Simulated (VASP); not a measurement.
**Gap of TbO2, level by level**

Wanted: bands and gap of TbO2 from one functional after another. The levels: LDA, PBEsol, r2SCAN, AM05, BLYP, HSE06 and r2SCANh. Left out of this account: 1 further run (bands with TB-mBJ: it diverged and was aborted). LASPH is on for some levels and off for others; the table marks which. The start is a cell from a database of measured crystal structures.

Method: LDA, spin-polarised from a ferromagnetic start (one magnetic atom a cell); plane waves and PAW (Tb, O), in the first sound run; inputs show where later runs differ, in VASP 6.6.1.

Most raw output is cut from this account.

## (1) The starting structure

Symmetry: Fm-3m, No. 225, cubic system. The conventional cell has a = 5.220 Å, b = 5.220 Å, c = 5.220 Å, α = 90.00°, β = 90.00°, γ = 90.00°. Nearest to Tb lie 8 O at 2.26 Å. Nearest to O lie 4 Tb at 2.26 Å. Farther neighbours and most contacts between anions are not listed.

Coordinates:

```xyz
3
Lattice="0.0000 2.6100 2.6100 2.6100 0.0000 2.6100 2.6100 2.6100 0.0000" Properties=species:S:1:pos:R:3 pbc="T T T"
Tb    0.0000    0.0000    0.0000
O     1.3050    1.3050    1.3050
O     3.9150    3.9150    3.9150
```

## (2) Bands with LDA

Levels along the symmetry lines show where the bands peak and cross; KPOINTS_OPT computes them in the converged potential. LDA, the lowest rung, knows the local density alone.

Input file INCAR:

```
SYSTEM = TbO2
PREC = Accurate
ENCUT = 520
EDIFF = 1E-06
NELM = 150
ISMEAR = 0
SIGMA = 0.02
LREAL = .FALSE.
ALGO = Normal
GGA = CA
NBANDS = 30
ISPIN = 2
MAGMOM = 6 0 0
LMAXMIX = 6
AMIX = 0.2
BMIX = 1E-04
AMIX_MAG = 0.8
BMIX_MAG = 1E-04
LORBIT = 11
LWAVE = .FALSE.
LCHARG = .FALSE.
KPAR = 4
```

Input file POSCAR:

```
TbO2
1.0
    0.0000000000      2.6100000000      2.6100000000
    2.6100000000      0.0000000000      2.6100000000
    2.6100000000      2.6100000000      0.0000000000
Tb O
1 2
Direct
    0.0000000000      0.0000000000      0.0000000000
    0.2500000000      0.2500000000      0.2500000000
    0.7500000000      0.7500000000      0.7500000000
```

Input file KPOINTS:

```
Automatic mesh
0
Gamma
5 5 5
0 0 0
```

Input file KPOINTS_OPT:

```
Line mode
16
Line-mode
Reciprocal
  0.00000000   0.00000000   0.00000000 GAMMA
  0.50000000   0.00000000   0.50000000 X

  0.50000000   0.00000000   0.50000000 X
  0.50000000   0.25000000   0.75000000 W

  0.50000000   0.25000000   0.75000000 W
  0.37500000   0.37500000   0.75000000 K

  0.37500000   0.37500000   0.75000000 K
  0.00000000   0.00000000   0.00000000 GAMMA

  0.00000000   0.00000000   0.00000000 GAMMA
  0.50000000   0.50000000   0.50000000 L

  0.50000000   0.50000000   0.50000000 L
  0.62500000   0.25000000   0.62500000 U

  0.62500000   0.25000000   0.62500000 U
  0.50000000   0.25000000   0.75000000 W

  0.50000000   0.25000000   0.75000000 W
  0.50000000   0.50000000   0.50000000 L

  0.50000000   0.50000000   0.50000000 L
  0.37500000   0.37500000   0.75000000 K

  0.62500000   0.25000000   0.62500000 U
  0.50000000   0.00000000   0.50000000 X
```

Potentials, in the order of the species: Tb and O (PBE family, release 64).

Command:

```
$ mpirun -np 4 vasp_std
```

The job ended after 3.5 min (4 MPI ranks of AMD EPYC 7571, shared host; peak memory 0.69 GiB).

The cell holds one magnetic atom, so no antiferromagnetic order fits into it. Without U or exact exchange the f electrons of Tb come out too delocalised, which can shrink the cell and pin f bands at the Fermi level. Spin-orbit coupling is off here; with elements this heavy it splits and shifts levels by tenths of an eV or more. Direct gaps are counted within one spin. The valence top and the conduction bottom belong to opposite spins. The PAW data sets were made with PBE, a small mismatch for LDA.

This step gave:

| Quantity | Value |
| --- | --- |
| SCF cycles | 62 |
| electrons | 31 |
| bands | 30 |
| irreducible k-points | 10 |
| symmetry operations | 48 |
| free energy (TOTEN) | -30.73 eV |
| Fermi energy | 2.486 eV |
| pressure | 0.6226 GPa |
| moment of the cell, from the last line of the log | 7.000 μB |
| metallic | no |
| least gap on mesh and path | 0.1425 eV |
| least direct gap on mesh and path | 0.6498 eV |
| valence top at k | 0.5, 0, 0.5 |
| conduction bottom at k | 0.5, 0.5, 0.5 |

Spin up. The electronic bands at the labelled points (eV, zero at the valence-band top; v1 is the highest filled band, c1 the lowest empty one):

```
          point     v4     v3     v2     v1    c1    c2    c3
              Γ  -4.06  -0.42  -0.42  -0.42  5.30  5.30  6.28
0.53 of the way  -3.27  -2.24  -0.55  -0.55  5.63  6.23  8.77
              X  -2.31  -1.44  -1.44   0.00  4.89  7.23  7.86
0.53 of the way  -2.20  -1.61  -1.37  -0.09  5.24  7.03  8.00
              W  -1.93  -1.93  -1.30  -0.17  5.61  6.75  8.40
0.53 of the way  -2.15  -1.94  -1.17  -0.23  5.43  6.86  8.21
              K  -2.33  -1.99  -1.10  -0.26  5.28  6.95  8.17
0.47 of the way  -2.26  -2.22  -1.75  -0.46  5.66  6.29  8.09
              Γ  -4.06  -0.42  -0.42  -0.42  5.30  5.30  6.28
0.47 of the way  -3.14  -1.38  -0.95  -0.95  5.86  5.86  7.46
              L  -2.42  -1.83  -1.20  -1.20  6.05  6.05  8.44
0.47 of the way  -2.91  -1.47  -1.25  -0.98  5.65  6.39  8.41
              U  -2.33  -1.99  -1.10  -0.26  5.28  6.95  8.17
0.47 of the way  -2.15  -1.94  -1.17  -0.23  5.43  6.86  8.21
              W  -1.93  -1.93  -1.30  -0.17  5.61  6.75  8.40
0.53 of the way  -2.92  -1.53  -1.08  -0.98  5.63  6.42  8.41
              L  -2.42  -1.83  -1.20  -1.20  6.05  6.05  8.44
0.53 of the way  -2.98  -1.54  -1.11  -0.94  5.58  6.47  8.41
              K  -2.33  -1.99  -1.10  -0.26  5.28  6.95  8.17
      jump to U  -2.33  -1.99  -1.10  -0.26  5.28  6.95  8.17
0.53 of the way  -2.32  -1.57  -1.35  -0.05  5.03  7.16  7.91
              X  -2.31  -1.44  -1.44   0.00  4.89  7.23  7.86
```

Of the projections kept (Tb, O), the largest for each band there; the rest of the weight can lie on other orbitals:

```
point       v4      v3      v2      v1       c1       c2       c3
    Γ  Tb 0.99  O 0.89  O 0.89  O 0.89  Tb 1.00  Tb 1.00   O 0.61
    X   O 0.74  O 0.88  O 0.88  O 0.89  Tb 0.67  Tb 1.00  Tb 0.84
    W   O 0.82  O 0.82  O 0.87  O 0.89  Tb 0.59  Tb 0.94  Tb 0.85
    K   O 0.74  O 0.83  O 0.89  O 0.88  Tb 0.67  Tb 0.91  Tb 0.82
    Γ  Tb 0.99  O 0.89  O 0.89  O 0.89  Tb 1.00  Tb 1.00   O 0.61
    L   O 0.92  O 0.73  O 0.83  O 0.83  Tb 0.94  Tb 0.94  Tb 0.86
```

Spin down. Electronic bands along the path, in eV, zero at the valence-band top; v1 is the highest filled band, c1 the lowest empty one:

```
          point     v4     v3     v2     v1    c1    c2    c3    c4
              Γ  -4.34  -1.07  -1.07  -1.07  0.36  0.36  0.36  0.48
0.53 of the way  -3.33  -2.43  -0.75  -0.75  0.27  0.40  0.40  0.44
              X  -2.20  -1.00  -0.87  -0.87  0.21  0.22  0.22  0.31
0.53 of the way  -2.04  -1.19  -1.06  -0.78  0.20  0.23  0.28  0.38
              W  -1.67  -1.67  -1.09  -0.73  0.19  0.26  0.26  0.48
0.53 of the way  -1.97  -1.59  -1.12  -0.63  0.19  0.25  0.30  0.45
              K  -2.19  -1.61  -1.14  -0.56  0.20  0.24  0.36  0.37
0.47 of the way  -2.43  -2.24  -1.74  -0.64  0.27  0.33  0.41  0.59
              Γ  -4.34  -1.07  -1.07  -1.07  0.36  0.36  0.36  0.48
0.47 of the way  -3.22  -1.48  -1.24  -1.24  0.34  0.34  0.37  0.57
              L  -2.08  -1.86  -1.44  -1.44  0.14  0.26  0.26  0.37
0.47 of the way  -2.75  -1.66  -1.53  -0.74  0.17  0.26  0.32  0.39
              U  -2.19  -1.61  -1.14  -0.56  0.20  0.24  0.36  0.37
0.47 of the way  -1.97  -1.59  -1.12  -0.63  0.19  0.25  0.30  0.45
              W  -1.67  -1.67  -1.09  -0.73  0.19  0.26  0.26  0.48
0.53 of the way  -2.66  -1.57  -1.53  -0.68  0.17  0.26  0.33  0.39
              L  -2.08  -1.86  -1.44  -1.44  0.14  0.26  0.26  0.37
0.53 of the way  -2.83  -1.57  -1.56  -0.67  0.17  0.26  0.33  0.39
              K  -2.19  -1.61  -1.14  -0.56  0.20  0.24  0.36  0.37
      jump to U  -2.19  -1.61  -1.14  -0.56  0.20  0.24  0.36  0.37
0.53 of the way  -2.20  -1.06  -1.04  -0.77  0.21  0.23  0.27  0.31
              X  -2.20  -1.00  -0.87  -0.87  0.21  0.22  0.22  0.31
```

Of the projections kept (Tb, O), the largest for each band there; the rest of the weight can lie on other orbitals:

```
point      v4       v3       v2       v1       c1       c2       c3       c4
    Γ  O 0.79  Tb 0.51  Tb 0.51  Tb 0.51  Tb 1.00  Tb 1.00  Tb 1.00  Tb 0.99
    X  O 0.74  Tb 0.56   O 0.88   O 0.88  Tb 1.00  Tb 1.00  Tb 1.00  Tb 1.00
    W  O 0.76   O 0.76  Tb 0.52   O 0.87  Tb 1.00  Tb 1.00  Tb 1.00  Tb 0.98
    K  O 0.75   O 0.80  Tb 0.50   O 0.80  Tb 1.00  Tb 1.00  Tb 0.94  Tb 0.96
    Γ  O 0.79  Tb 0.51  Tb 0.51  Tb 0.51  Tb 1.00  Tb 1.00  Tb 1.00  Tb 0.99
    L  O 0.70   O 0.93   O 0.62   O 0.62  Tb 1.00  Tb 1.00  Tb 1.00  Tb 1.00
```

Spin moment in the PAW sphere by atom:

```
atom  spin moment in the PAW sphere (μB)
 Tb1                                6.17
  O2                                0.31
  O3                                0.31
```

The gap is 0.14 eV, between states of opposite spin.

## (3) Bands with PBEsol

This step: PBEsol, spin-polarised from a ferromagnetic start (one magnetic atom a cell); plane waves and PAW (Tb, O) (VASP 6.6.1).

PBEsol restores the gradient expansion of exchange and is tuned for the cells of solids.

INCAR: that of step 2 with these lines changed.

```diff
@@ -9,3 +9,3 @@
 ALGO = Normal
-GGA = CA
+GGA = PS
 NBANDS = 30
```

POSCAR is that of step 2.

KPOINTS is that of step 2.

KPOINTS_OPT is that of step 2.

Command:

```
$ mpirun -np 4 vasp_std
```

Elapsed: 4.2 min, on 4 MPI ranks; peak memory 0.75 GiB.

LASPH is off, so gradient terms of the non-spherical density inside the spheres are left out; for open d or f shells this can shift gaps and moments. The PAW data sets were made with PBE, which is usual practice but a small mismatch for other functionals. At this level the cell is under a pressure of 5.2 GPa, so at these settings it is away from equilibrium.

This step gave:

```yaml
scf_cycles: 81
free_energy_toten: -29.74 eV
fermi_energy: 2.778 eV
pressure: 5.229 GPa
least_gap_on_mesh_and_path: 0.2228 eV
least_direct_gap_on_mesh_and_path: 0.6908 eV
```

Spin up. Electronic bands along the path, in eV, zero at the valence-band top; v1 is the highest filled band, c1 the lowest empty one:

```
          point     v4     v3     v2     v1    c1    c2    c3
              Γ  -4.30  -0.43  -0.43  -0.43  5.33  5.33  6.28
0.53 of the way  -3.33  -2.27  -0.54  -0.54  5.68  6.26  8.79
              X  -2.35  -1.42  -1.42   0.00  4.94  7.25  7.80
0.53 of the way  -2.23  -1.61  -1.35  -0.09  5.30  7.05  7.95
              W  -1.94  -1.94  -1.28  -0.17  5.67  6.78  8.36
0.53 of the way  -2.17  -1.93  -1.16  -0.23  5.48  6.88  8.17
              K  -2.35  -1.98  -1.09  -0.27  5.33  6.97  8.13
0.47 of the way  -2.30  -2.25  -1.75  -0.45  5.70  6.32  8.11
              Γ  -4.30  -0.43  -0.43  -0.43  5.33  5.33  6.28
0.47 of the way  -3.21  -1.39  -0.95  -0.95  5.90  5.90  7.49
              L  -2.42  -1.87  -1.22  -1.22  6.08  6.08  8.38
0.47 of the way  -2.93  -1.48  -1.27  -0.98  5.69  6.42  8.36
              U  -2.35  -1.98  -1.09  -0.27  5.33  6.97  8.13
0.47 of the way  -2.17  -1.93  -1.16  -0.23  5.48  6.88  8.17
              W  -1.94  -1.94  -1.28  -0.17  5.67  6.78  8.36
0.53 of the way  -2.93  -1.54  -1.09  -0.98  5.67  6.45  8.36
              L  -2.42  -1.87  -1.22  -1.22  6.08  6.08  8.38
0.53 of the way  -3.01  -1.55  -1.13  -0.94  5.63  6.50  8.36
              K  -2.35  -1.98  -1.09  -0.27  5.33  6.97  8.13
      jump to U  -2.35  -1.98  -1.09  -0.27  5.33  6.97  8.13
0.53 of the way  -2.36  -1.55  -1.34  -0.05  5.08  7.17  7.86
              X  -2.35  -1.42  -1.42   0.00  4.94  7.25  7.80
```

Of the projections kept (Tb, O), the largest for each band there; the rest of the weight can lie on other orbitals:

```
point       v4      v3      v2      v1       c1       c2       c3
    Γ  Tb 0.99  O 0.89  O 0.89  O 0.89  Tb 1.00  Tb 1.00   O 0.60
    X   O 0.76  O 0.88  O 0.88  O 0.90  Tb 0.67  Tb 1.00  Tb 0.84
    W   O 0.83  O 0.83  O 0.87  O 0.90  Tb 0.60  Tb 0.94  Tb 0.85
    K   O 0.76  O 0.83  O 0.89  O 0.89  Tb 0.68  Tb 0.92  Tb 0.82
    Γ  Tb 0.99  O 0.89  O 0.89  O 0.89  Tb 1.00  Tb 1.00   O 0.60
    L   O 0.92  O 0.76  O 0.84  O 0.84  Tb 0.94  Tb 0.94  Tb 0.86
```

Spin down. The electronic bands at the labelled points (eV, zero at the valence-band top; v1 is the highest filled band, c1 the lowest empty one):

```
          point     v4     v3     v2     v1    c1    c2    c3    c4
              Γ  -4.32  -1.02  -1.02  -1.02  0.48  0.48  0.48  0.57
0.53 of the way  -3.30  -2.40  -0.70  -0.70  0.39  0.51  0.51  0.52
              X  -2.18  -0.95  -0.84  -0.84  0.30  0.30  0.33  0.39
0.53 of the way  -2.02  -1.16  -1.00  -0.75  0.28  0.31  0.36  0.48
              W  -1.64  -1.64  -1.03  -0.69  0.27  0.34  0.34  0.60
0.53 of the way  -1.94  -1.55  -1.06  -0.60  0.27  0.33  0.38  0.55
              K  -2.16  -1.58  -1.08  -0.53  0.27  0.33  0.43  0.48
0.47 of the way  -2.40  -2.21  -1.71  -0.59  0.37  0.43  0.53  0.68
              Γ  -4.32  -1.02  -1.02  -1.02  0.48  0.48  0.48  0.57
0.47 of the way  -3.20  -1.44  -1.20  -1.20  0.45  0.45  0.48  0.65
              L  -2.05  -1.84  -1.40  -1.40  0.22  0.36  0.36  0.49
0.47 of the way  -2.72  -1.62  -1.49  -0.71  0.25  0.35  0.41  0.50
              U  -2.16  -1.58  -1.08  -0.53  0.27  0.33  0.43  0.48
0.47 of the way  -1.94  -1.55  -1.06  -0.60  0.27  0.33  0.38  0.55
              W  -1.64  -1.64  -1.03  -0.69  0.27  0.34  0.34  0.60
0.53 of the way  -2.63  -1.53  -1.49  -0.64  0.25  0.35  0.43  0.51
              L  -2.05  -1.84  -1.40  -1.40  0.22  0.36  0.36  0.49
0.53 of the way  -2.80  -1.53  -1.52  -0.64  0.25  0.35  0.43  0.51
              K  -2.16  -1.58  -1.08  -0.53  0.27  0.33  0.43  0.48
      jump to U  -2.16  -1.58  -1.08  -0.53  0.27  0.33  0.43  0.48
0.53 of the way  -2.18  -1.03  -0.98  -0.74  0.29  0.31  0.38  0.39
              X  -2.18  -0.95  -0.84  -0.84  0.30  0.30  0.33  0.39
```

Of the projections kept (Tb, O), the largest for each band there; the rest of the weight can lie on other orbitals:

```
point      v4       v3       v2       v1       c1       c2       c3       c4
    Γ  O 0.79  Tb 0.50  Tb 0.50  Tb 0.50  Tb 1.00  Tb 1.00  Tb 1.00  Tb 0.99
    X  O 0.75  Tb 0.55   O 0.88   O 0.88  Tb 1.00  Tb 1.00  Tb 1.00  Tb 1.00
    W  O 0.76   O 0.76  Tb 0.51   O 0.87  Tb 1.00  Tb 1.00  Tb 1.00  Tb 0.98
    K  O 0.75   O 0.80   O 0.51   O 0.80  Tb 1.00  Tb 1.00  Tb 0.94  Tb 0.96
    Γ  O 0.79  Tb 0.50  Tb 0.50  Tb 0.50  Tb 1.00  Tb 1.00  Tb 1.00  Tb 0.99
    L  O 0.71   O 0.93   O 0.63   O 0.63  Tb 1.00  Tb 1.00  Tb 1.00  Tb 1.00
```

The gap is 0.22 eV, between states of opposite spin. Against LDA that is +0.08 eV; the cost is about the same.

## (4) Bands with r2SCAN

This step: r2SCAN, spin-polarised from a ferromagnetic start (one magnetic atom a cell); plane waves and PAW (Tb, O) (VASP 6.6.1).

r2SCAN adds the kinetic-energy density, costs more than a GGA and is run with LASPH.

INCAR: that of step 3 with these lines changed.

```diff
@@ -9,3 +9,4 @@
 ALGO = Normal
-GGA = PS
+METAGGA = R2SCAN
+LASPH = .TRUE.
 NBANDS = 30
```

POSCAR is that of step 3.

KPOINTS is that of step 3.

KPOINTS_OPT is that of step 3.

Command:

```
$ mpirun -np 4 vasp_std
```

Run time: 12 min. Hardware: 4 MPI ranks; peak memory 0.79 GiB; 48 min of CPU time.

At this level the cell is under a pressure of 6.7 GPa, so at these settings it is away from equilibrium.

Spin up. The electronic bands at the labelled points (eV, zero at the valence-band top; v1 is the highest filled band, c1 the lowest empty one):

```
          point     v4     v3     v2     v1    c1    c2    c3
              Γ  -4.79  -0.44  -0.44  -0.44  5.73  5.73  7.00
0.53 of the way  -3.45  -2.37  -0.54  -0.54  6.09  6.61  9.52
              X  -2.49  -1.38  -1.38   0.00  5.40  7.52  8.22
0.53 of the way  -2.33  -1.59  -1.30  -0.10  5.74  7.35  8.37
              W  -1.98  -1.98  -1.24  -0.19  6.10  7.11  8.77
0.53 of the way  -2.25  -1.93  -1.13  -0.24  5.91  7.21  8.58
              K  -2.46  -1.96  -1.07  -0.28  5.77  7.29  8.55
0.47 of the way  -2.42  -2.30  -1.78  -0.44  6.09  6.69  8.66
              Γ  -4.79  -0.44  -0.44  -0.44  5.73  5.73  7.00
0.47 of the way  -3.42  -1.39  -0.97  -0.97  6.27  6.27  8.13
              L  -2.37  -1.99  -1.28  -1.28  6.43  6.43  8.74
0.47 of the way  -2.99  -1.53  -1.33  -0.97  6.09  6.76  8.73
              U  -2.46  -1.96  -1.07  -0.28  5.77  7.29  8.55
0.47 of the way  -2.25  -1.93  -1.13  -0.24  5.91  7.21  8.58
              W  -1.98  -1.98  -1.24  -0.19  6.10  7.11  8.77
0.53 of the way  -2.97  -1.60  -1.15  -0.96  6.08  6.80  8.73
              L  -2.37  -1.99  -1.28  -1.28  6.43  6.43  8.74
0.53 of the way  -3.08  -1.60  -1.19  -0.93  6.03  6.84  8.73
              K  -2.46  -1.96  -1.07  -0.28  5.77  7.29  8.55
      jump to U  -2.46  -1.96  -1.07  -0.28  5.77  7.29  8.55
0.53 of the way  -2.49  -1.51  -1.30  -0.05  5.53  7.46  8.28
              X  -2.49  -1.38  -1.38   0.00  5.40  7.52  8.22
```

Of the projections kept (Tb, O), the largest for each band there; the rest of the weight can lie on other orbitals:

```
point      v4      v3      v2      v1       c1       c2       c3
    Γ  O 0.79  O 0.92  O 0.92  O 0.92  Tb 1.00  Tb 1.00   O 0.57
    X  O 0.83  O 0.88  O 0.88  O 0.93  Tb 0.70  Tb 1.00  Tb 0.85
    W  O 0.86  O 0.86  O 0.87  O 0.93  Tb 0.63  Tb 0.95  Tb 0.86
    K  O 0.83  O 0.85  O 0.90  O 0.92  Tb 0.71  Tb 0.93  Tb 0.84
    Γ  O 0.79  O 0.92  O 0.92  O 0.92  Tb 1.00  Tb 1.00   O 0.57
    L  O 0.91  O 0.84  O 0.88  O 0.88  Tb 0.95  Tb 0.95  Tb 0.88
```

The gap is 0.65 eV, between states of opposite spin. Against LDA that is +0.51 eV; this run took 3.4 times the core time.

## (5) Bands with AM05

This step: AM05, spin-polarised from a ferromagnetic start (one magnetic atom a cell); plane waves and PAW (Tb, O) (VASP 6.6.1).

AM05 is built from the electron gas and the surface model, and does well on lattice constants.

INCAR: that of step 4 with these lines changed.

```diff
@@ -9,4 +9,3 @@
 ALGO = Normal
-METAGGA = R2SCAN
-LASPH = .TRUE.
+GGA = AM
 NBANDS = 30
```

POSCAR is that of step 4.

KPOINTS is that of step 4.

KPOINTS_OPT is that of step 4.

Command:

```
$ mpirun -np 4 vasp_std
```

Run time: 1.9 min. Hardware: 4 MPI ranks.

The run ended with an error.

VASP's message: “EDDAV: Call to ZHEGV failed. Returncode = 7 1 8”. No number of this run is used.

## (6) Bands with BLYP

This step: BLYP, spin-polarised from a ferromagnetic start (one magnetic atom a cell); plane waves and PAW (Tb, O) (VASP 6.6.1).

BLYP comes from molecular chemistry and underbinds dense solids.

INCAR: that of step 5 with these lines changed.

```diff
@@ -9,3 +9,7 @@
 ALGO = Normal
-GGA = AM
+GGA = B5
+ALDAX = 1
+AGGAX = 1
+AGGAC = 1
+ALDAC = 0
 NBANDS = 30
```

POSCAR is that of step 5.

KPOINTS is that of step 5.

KPOINTS_OPT is that of step 5.

Command:

```
$ mpirun -np 4 vasp_std
```

It took 5.8 min on 4 MPI ranks; peak memory 0.75 GiB; 23 min of CPU time.

At this level the cell is under a pressure of 20.7 GPa, so at these settings it is away from equilibrium.

(Part 1 of 2 ends here.)

[Lines on the potential files, build, host, timing and source positions are cut from VASP's logs without a mark.]

[Logs are printed without paths, hosts, clocks, repeated set-up lines and the standing remarks that a program may print on its own settings, such as how far it seeks lower states.]

[Hosts, paths, dates, database ids (printed as entryN), source tags and the programs' standing remarks are cut or masked in the printed files.]

[A measured line is paired with the nearest computed mode of its activity, which favours agreement.]

[In band tables of VASP the shares of atoms and orbitals are scaled to a sum of 1 inside the atoms' spheres.]
